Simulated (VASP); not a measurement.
# ZrBr (P-3m1) in VASP: electric field gradients with PBEsol

Aim: the electric field gradients of ZrBr with PBEsol.

Everything below comes from runs of VASP 6.6.1. Logs are shortened: lines on timing, memory, paths and dates and some standing lists are left out, and cuts for length are marked.

## Step 1: The cell of the first run

Symmetry: P-3m1, No. 164, trigonal system. Conventional cell: a = 3.454 Å, b = 3.454 Å, c = 9.989 Å, α = 90.00°, β = 90.00°, γ = 120.00°. Within 3.7 Å of Zr (site symmetry 3m) lie 3 Br at 2.78 Å and 9 Zr at 3.17 to 3.45 Å. Br (site symmetry 3m) has 3 Zr at 2.78 Å and 6 Br at 3.45 Å within 3.7 Å.

## Step 2: Electric field gradients, PBEsol

INCAR reads:

```
  PREC = Accurate
  ENCUT = 520
  EDIFF = 1E-8
  ISMEAR = -1
  SIGMA = 0.08
  LREAL = False
  LASPH = True
  NELM = 100
  ALGO = Normal
  ISIF = 2
  LWAVE = False
  LCHARG = False
  GGA = PS
  LEFG = True
  NBANDS = 27
```

KPOINTS reads:

```
Automatic mesh
0
Gamma
  12 12 4
```

POSCAR reads:

```
ZrBr
1.0
    3.4543871541      0.0000000000      0.0000000000
   -1.7271935771      2.9915870300      0.0000000000
    0.0000000000      0.0000000000      9.9888638300
Zr Br
2 2
Direct
    0.6666666667      0.3333333333      0.6234827000
    0.3333333333      0.6666666667      0.3765173000
    0.6666666667      0.3333333333      0.1825814900
    0.3333333333      0.6666666667      0.8174185100
```

Potentials or basis: VASP PAW PBE potentials, release 64 (Zr_sv, Br).

Run with:

```bash
$ cat potpaw_PBE.64/Zr_sv/POTCAR potpaw_PBE.64/Br/POTCAR > POTCAR
$ mpirun -np 1 vasp_std > vasp.out
```

OUTCAR:

```text
PREC = Accurate
   ENCUT = 520
   EDIFF = 1E-8
   ISMEAR = -1
   LREAL = False
   LASPH = True
   NELM = 100
   ISIF = 2
   GGA = PS

 ion  position               nearest neighbor table
   1  0.667  0.333  0.623-   4 2.78   4 2.78   4 2.78   2 3.17   2 3.17   2 3.17
   2  0.333  0.667  0.377-   3 2.78   3 2.78   3 2.78   1 3.17   1 3.17   1 3.17
   3  0.667  0.333  0.183-   2 2.78   2 2.78   2 2.78
   4  0.333  0.667  0.817-   1 2.78   1 2.78   1 2.78

  LATTYP: Found a hexagonal cell.
 ALAT       =     3.4543871541
 C/A-ratio  =     2.8916457202

  Lattice vectors:

 A1 = (   3.4543871541,   0.0000000000,   0.0000000000)
 A2 = (  -1.7271935771,   2.9915870300,   0.0000000000)
 A3 = (   0.0000000000,   0.0000000000,   9.9888638300)

Analysis of symmetry for initial positions (statically):
=====================================================================
 Subroutine PRICEL returns:
 Original cell was already a primitive cell.

 Routine SETGRP: Setting up the symmetry group for a
 hexagonal supercell.

 Subroutine GETGRP returns: Found 12 space group operations
 (whereof 12 operations were pure point group operations)
 out of a pool of 24 trial point group operations.

The static configuration has the point symmetry D_3d.

Analysis of symmetry for dynamics (positions and initial velocities):
=====================================================================
 Subroutine PRICEL returns:
 Original cell was already a primitive cell.

 Routine SETGRP: Setting up the symmetry group for a
 hexagonal supercell.

 Subroutine GETGRP returns: Found 12 space group operations
 (whereof 12 operations were pure point group operations)
 out of a pool of 24 trial point group operations.

The dynamic configuration has the point symmetry D_3d.

 Subroutine INISYM returns: Found 12 space group operations
 (whereof 12 operations are pure point group operations),
 and found     1 'primitive' translations

----------------------------------------------------------------------------------------

                                     Primitive cell

  volume of cell :     103.2259

  direct lattice vectors                    reciprocal lattice vectors
     3.454387154  0.000000000  0.000000000     0.289486950  0.167135368  0.000000000
    -1.727193577  2.991587030  0.000000000     0.000000000  0.334270737  0.000000000
     0.000000000  0.000000000  9.988863830     0.000000000  0.000000000  0.100111486

  length of vectors
     3.454387154  3.454387154  9.988863830     0.334270737  0.334270737  0.100111486

  position of ions in fractional coordinates (direct lattice)
     0.666666667  0.333333333  0.623482700
     0.333333333  0.666666667  0.376517300
     0.666666667  0.333333333  0.182581490
     0.333333333  0.666666667  0.817418510

  ion indices of the primitive-cell ions
   primitive index   ion index
                 1           1
                 2           2
                 3           3
                 4           4

----------------------------------------------------------------------------------------

 KPOINTS: Automatic mesh

Automatic generation of k-mesh.
 Grid dimensions read from file:
 generate k-points for:   12   12    4

 Generating k-lattice:

  Cartesian coordinates                     Fractional coordinates (reciprocal lattice)
     0.024123912  0.013927947  0.000000000     0.083333333  0.000000000  0.000000000
     0.000000000  0.027855895  0.000000000     0.000000000  0.083333333  0.000000000
     0.000000000  0.000000000  0.025027871     0.000000000  0.000000000  0.250000000

  Length of vectors
     0.027855895  0.027855895  0.025027871

  Shift w.r.t. Gamma in fractional coordinates (k-lattice)
     0.000000000  0.000000000  0.000000000

 Subroutine IBZKPT returns following result:
[... 34 lines left out ...]
   dimension x,y,z NGX =    28 NGY =   28 NGZ =   80
   dimension x,y,z NGXF=    56 NGYF=   56 NGZF=  160
   ions per type =               2   2
   NGX,Y,Z   is equivalent  to a cutoff of  13.48, 13.48, 13.31 a.u.
   NGXF,Y,Z  is equivalent  to a cutoff of  26.95, 26.95, 26.63 a.u.
 SYSTEM =  unknown system
   PREC   = accura    normal or accurate (medium, high low for compatibility)
   ISTART =      0    job   : 0-new  1-cont  2-samecut
   ICHARG =      2    charge: 1-file 2-atom 10-const
   ISPIN  =      1    spin polarized calculation?
   LNONCOLLINEAR =      F non collinear calculations
   LSORBIT =      F    spin-orbit coupling
   LASPH  =      T    aspherical Exc in radial PAW
   ENCUT  =  520.0 eV  38.22 Ry    6.18 a.u.   6.42  6.42 18.57*2*pi/ulx,y,z
   NELM   =    100;   NELMIN=  2; NELMDL= -5     # of ELM steps
   EDIFF  = 0.1E-07   stopping-criterion for ELM
   LREAL  =      F    real-space projection
   EDIFFG = 0.1E-06   stopping-criterion for IOM
   NSW    =      0    number of steps for IOM
   IBRION =     -1    ionic relax: 0-MD 1-quasi-New 2-CG
   NFREE  =      0    steps in history (QN), initial steepest desc. (CG)
   ISIF   =      2    stress and relaxation
   ISYM   =      2    0-nonsym 1-usesym 2-fastsym
   POTIM  = 0.5000    time-step for ionic-motion
   TEBEG  =    0.0;   TEEND  =   0.0 temperature during run
   PSTRESS=    0.0 pullay stress
   NELECT =      38.0000    total number of electrons
   NUPDOWN=      -1.0000    fix difference up-down
   EMIN   =  10.00;   EMAX   =-10.00  energy-range for DOS
   EFERMI =   0.00;   METHOD = LEGACY
   ISMEAR =    -1;   SIGMA  =   0.08  broadening in eV -4-tet -1-fermi 0-gaus
   EFERMI_NEDOS =   21; number of points for ismear=-14 and -15
   IALGO  =     38    algorithm
   IMIX   =      4    mixing-type and parameters
     AMIX     =   0.40;   BMIX     =  1.00
     AMIX_MAG =   1.60;   BMIX_MAG =  1.00
  volume/ion in A,a.u.               =      25.81       174.15
  Fermi-wavevector in a.u.,A,eV,Ry     =   1.173293  2.217202 18.730001  1.376616
  Thomas-Fermi vector in A             =   2.309708
   LORBIT       =      0    0 simple, 1 ext, 2 COOP (PROOUT), +10 PAW based schemes
   GGA     = PS    functional components
   LHFCALC =     F    Hartree Fock is set to
   AEXX    =    0.0000 exact exchange contribution
   IVDW    =     0    specifies the selected vdW correction
   LEPSILON=     F    determine dielectric tensor
   LRPA    =     F    only Hartree local field effects (RPA)
 non-spin polarized calculation
  energy-cutoff  :      520.00
  volume of cell :      103.23
 maximum number of plane-waves:      2807
 NGX is ok and might be reduce to    28
   NGX = 13   NGY = 13   NGZ = 37

 number of electron      38.0000000 magnetization

 Free energy of the ion-electron system (eV)
  ---------------------------------------------------
  ext. energy  EPLUGINS =         0.00000000
  ---------------------------------------------------
  free energy    TOTEN  =       -25.81080871 eV

  energy without entropy =      -25.76427676  energy(sigma->0) =      -25.78754273

 E-fermi :   5.8582     XC(G=0):  -9.8601

 val. band max:        5.8550612854   @ k =   0.1667   0.0833   0.2500
 cond. band min:       5.8588096354   @ k =   0.1667   0.0833   0.5000
 fundamental gap:      0.0037483499
 Fermi energy:         5.8582421127

 k-point     1 :       0.0000    0.0000    0.0000
  band No.  band energies     occupation
      1     -43.2927      2.00000
      2     -43.2180      2.00000
      3     -21.6008      2.00000
      4     -21.1651      2.00000
      5     -21.1463      2.00000
      6     -21.1463      2.00000
[... 709 lines left out ...]
     26       8.9324      0.00000
     27       9.1987      0.00000

 [... further k-points ...]

------------------------ aborting loop because EDIFF is reached ----------------------------------------

  FORCE on cell =-STRESS in cart. coord.  units (eV):
  Direction    XX          YY          ZZ          XY          YZ          ZX
  --------------------------------------------------------------------------------------
  -------------------------------------------------------------------------------------
  Total       -1.9689548     -1.9689548     -1.4443291      0.0000000      0.0000000     -0.0000000
  in kB      -30.5602981    -30.5602981    -22.4175417      0.0000000      0.0000000     -0.0000000
  external PRESSURE =     -27.8460460 kB  Pullay stress =       0.0000000 kB

 VOLUME and BASIS-vectors are now :
 -----------------------------------------------------------------------------
  energy-cutoff  :      520.00
  volume of cell :      103.23
      direct lattice vectors                 reciprocal lattice vectors
     3.454387154  0.000000000  0.000000000     0.289486950  0.167135368  0.000000000
    -1.727193577  2.991587030  0.000000000     0.000000000  0.334270737  0.000000000
     0.000000000  0.000000000  9.988863830     0.000000000  0.000000000  0.100111486

 POSITION                                       TOTAL-FORCE (eV/Angst)
 -----------------------------------------------------------------------------------
      1.72719      0.99720      6.22788        -0.000000     -0.000000      0.147522
     -0.00000      1.99439      3.76098         0.000000      0.000000     -0.147522
      1.72719      0.99720      1.82378        -0.000000      0.000000      0.274816
     -0.00000      1.99439      8.16508         0.000000     -0.000000     -0.274816
 -----------------------------------------------------------------------------------
    total drift:                                0.000000      0.000000      0.000000

  FREE ENERGIE OF THE ION-ELECTRON SYSTEM (eV)
  ---------------------------------------------------
  free  energy   TOTEN  =       -25.8108087068 eV

  energy  without entropy=      -25.7642767560  energy(sigma->0) =      -25.78754273

 Electric field gradients (V/A^2)
---------------------------------------------------------------------
 ion       V_xx      V_yy      V_zz      V_xy      V_xz      V_yz
---------------------------------------------------------------------
   1      22.208    22.207   -44.415    -0.000     0.000    -0.000
   2      22.208    22.207   -44.415    -0.000     0.000    -0.000
   3     -26.172   -26.172    52.344    -0.000     0.000    -0.000
   4     -26.172   -26.172    52.344    -0.000     0.000    -0.000
---------------------------------------------------------------------

 Electric field gradients after diagonalization (V/A^2)
 (convention: |V_zz| > |V_xx| > |V_yy|)
----------------------------------------------------------------------
 ion       V_xx      V_yy      V_zz     asymmetry (V_yy - V_xx)/ V_zz
----------------------------------------------------------------------
   1      22.208    22.207   -44.415       0.000
   2      22.208    22.207   -44.415       0.000
   3     -26.172   -26.172    52.344       0.000
   4     -26.172   -26.172    52.344       0.000
----------------------------------------------------------------------

           NMR quadrupolar parameters

 Cq : quadrupolar parameter    Cq=e*Q*V_zz/h
 eta: asymmetry parameters     (V_yy - V_xx)/ V_zz
 Q  : nuclear electric quadrupole moment in mb (millibarn)
----------------------------------------------------------------------
 ion       Cq(MHz)       eta       Q (mb)
----------------------------------------------------------------------
   1      -0.107       0.000       1.000
   2      -0.107       0.000       1.000
   3       0.127       0.000       1.000
   4       0.127       0.000       1.000
----------------------------------------------------------------------
```

Run time: 6.7 min. Hardware: 1 thread of Intel Xeon 8259CL, shared host; peak memory 0.35 GiB.

Results:

```yaml
Free_energy: -25.8108 eV
Pressure: -2.8 GPa
Largest_force: 0.275 eV/Å
Band_gap_on_the_k_mesh: zero (bands 19 and 20 overlap by 0.63 eV)
Largest_electric_field_gradient_by_atom: Zr -44.4; Br +52.3 V/Å²
```

Forces in eV/Å, atoms in the order of the input:
```
Zr   0.000  0.000  0.148
Zr   0.000  0.000 -0.148
Br   0.000  0.000  0.275
Br   0.000  0.000 -0.275
```

Stress tensor (GPa, compression positive):
```
-3.06  0.00  0.00
 0.00 -3.06  0.00
 0.00  0.00 -2.24
```

Electric field gradients, principal values (V/Å²):
```csv
atom,least,middle,greatest (by size)
1 Zr,22.207,22.208,-44.415
2 Zr,22.207,22.208,-44.415
3 Br,-26.172,-26.172,52.344
4 Br,-26.172,-26.172,52.344
```

Caveat: without QUAD_EFG the Cq values of the log hold for a quadrupole moment of 1 mb, not for the nuclei; the PAW data sets were made with another functional, which shifts forces and pressure a little; this functional lacks dispersion, which binds the layers, so the pressure and a relaxed spacing across them are unreliable.
